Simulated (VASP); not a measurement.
The system is TiPd.

```xyz
2
Lattice="2.8147 0.0000 0.0000 0.0000 2.8147 0.0000 0.0000 0.0000 3.8658" Properties=species:S:1:pos:R:3 pbc="T T T"
Pd    1.4074    1.4074    1.9329
Ti    0.0000    0.0000    0.0000
```

The cell comes from a database or a generator and needn't be the stable form of this composition.

- Program: VASP 6.6.1
- Task: relaxation of cell and atoms
- Functional: PBE
- Potentials or basis: VASP PAW PBE potentials, release 64 (Pd, Ti_sv)
- Cutoff: 600 eV
- k mesh: 7 × 7 × 5
- Occupations: fermi-dirac, width 0.05 eV
- Spin: spin-orbit coupling, no magnetisation

At the start: pressure 3.3 GPa; volume 15.31 Å³/atom.

Q: How do energy, volume and symmetry change on relaxing?

A: Over 5 steps the energy falls by 3.1 meV/atom and the volume is 15.62 Å³/atom (+2.0 %); space group P4/mmm (No. 123, to 0.05 Å).

Step by step:
```
step  energy change (eV)  largest force (eV/Å)  pressure (GPa)  volume (Å³)
   1              0.0000                0.0000            3.28        30.63
   2              0.0031                0.0000           -3.65        32.04
   3             -0.0062                0.0000            0.00        31.25
   4             -0.0062                0.0000            0.03        31.23
   5             -0.0063                0.0000            0.05        31.23
```

Final structure:
```yaml
crystal:
  lattice:
    - [2.83430, 0.00000, 0.00000]
    - [0.00000, 2.83430, 0.00000]
    - [0.00000, 0.00000, 3.88819]
  atoms:
    - { symbol: Pd, position: [0.50000, 0.50000, 0.50000] }
    - { symbol: Ti, position: [0.00000, 0.00000, 0.00000] }
```

The PBE cell relaxation with spin-orbit coupling behind this (2 atoms in its input) took 4.9 min (wall time) on one MPI rank of AMD EPYC 7R43 (Zen 3). Launch command: `mpirun -np 1 vasp_ncl > vasp.out`. The host was shared with other jobs.
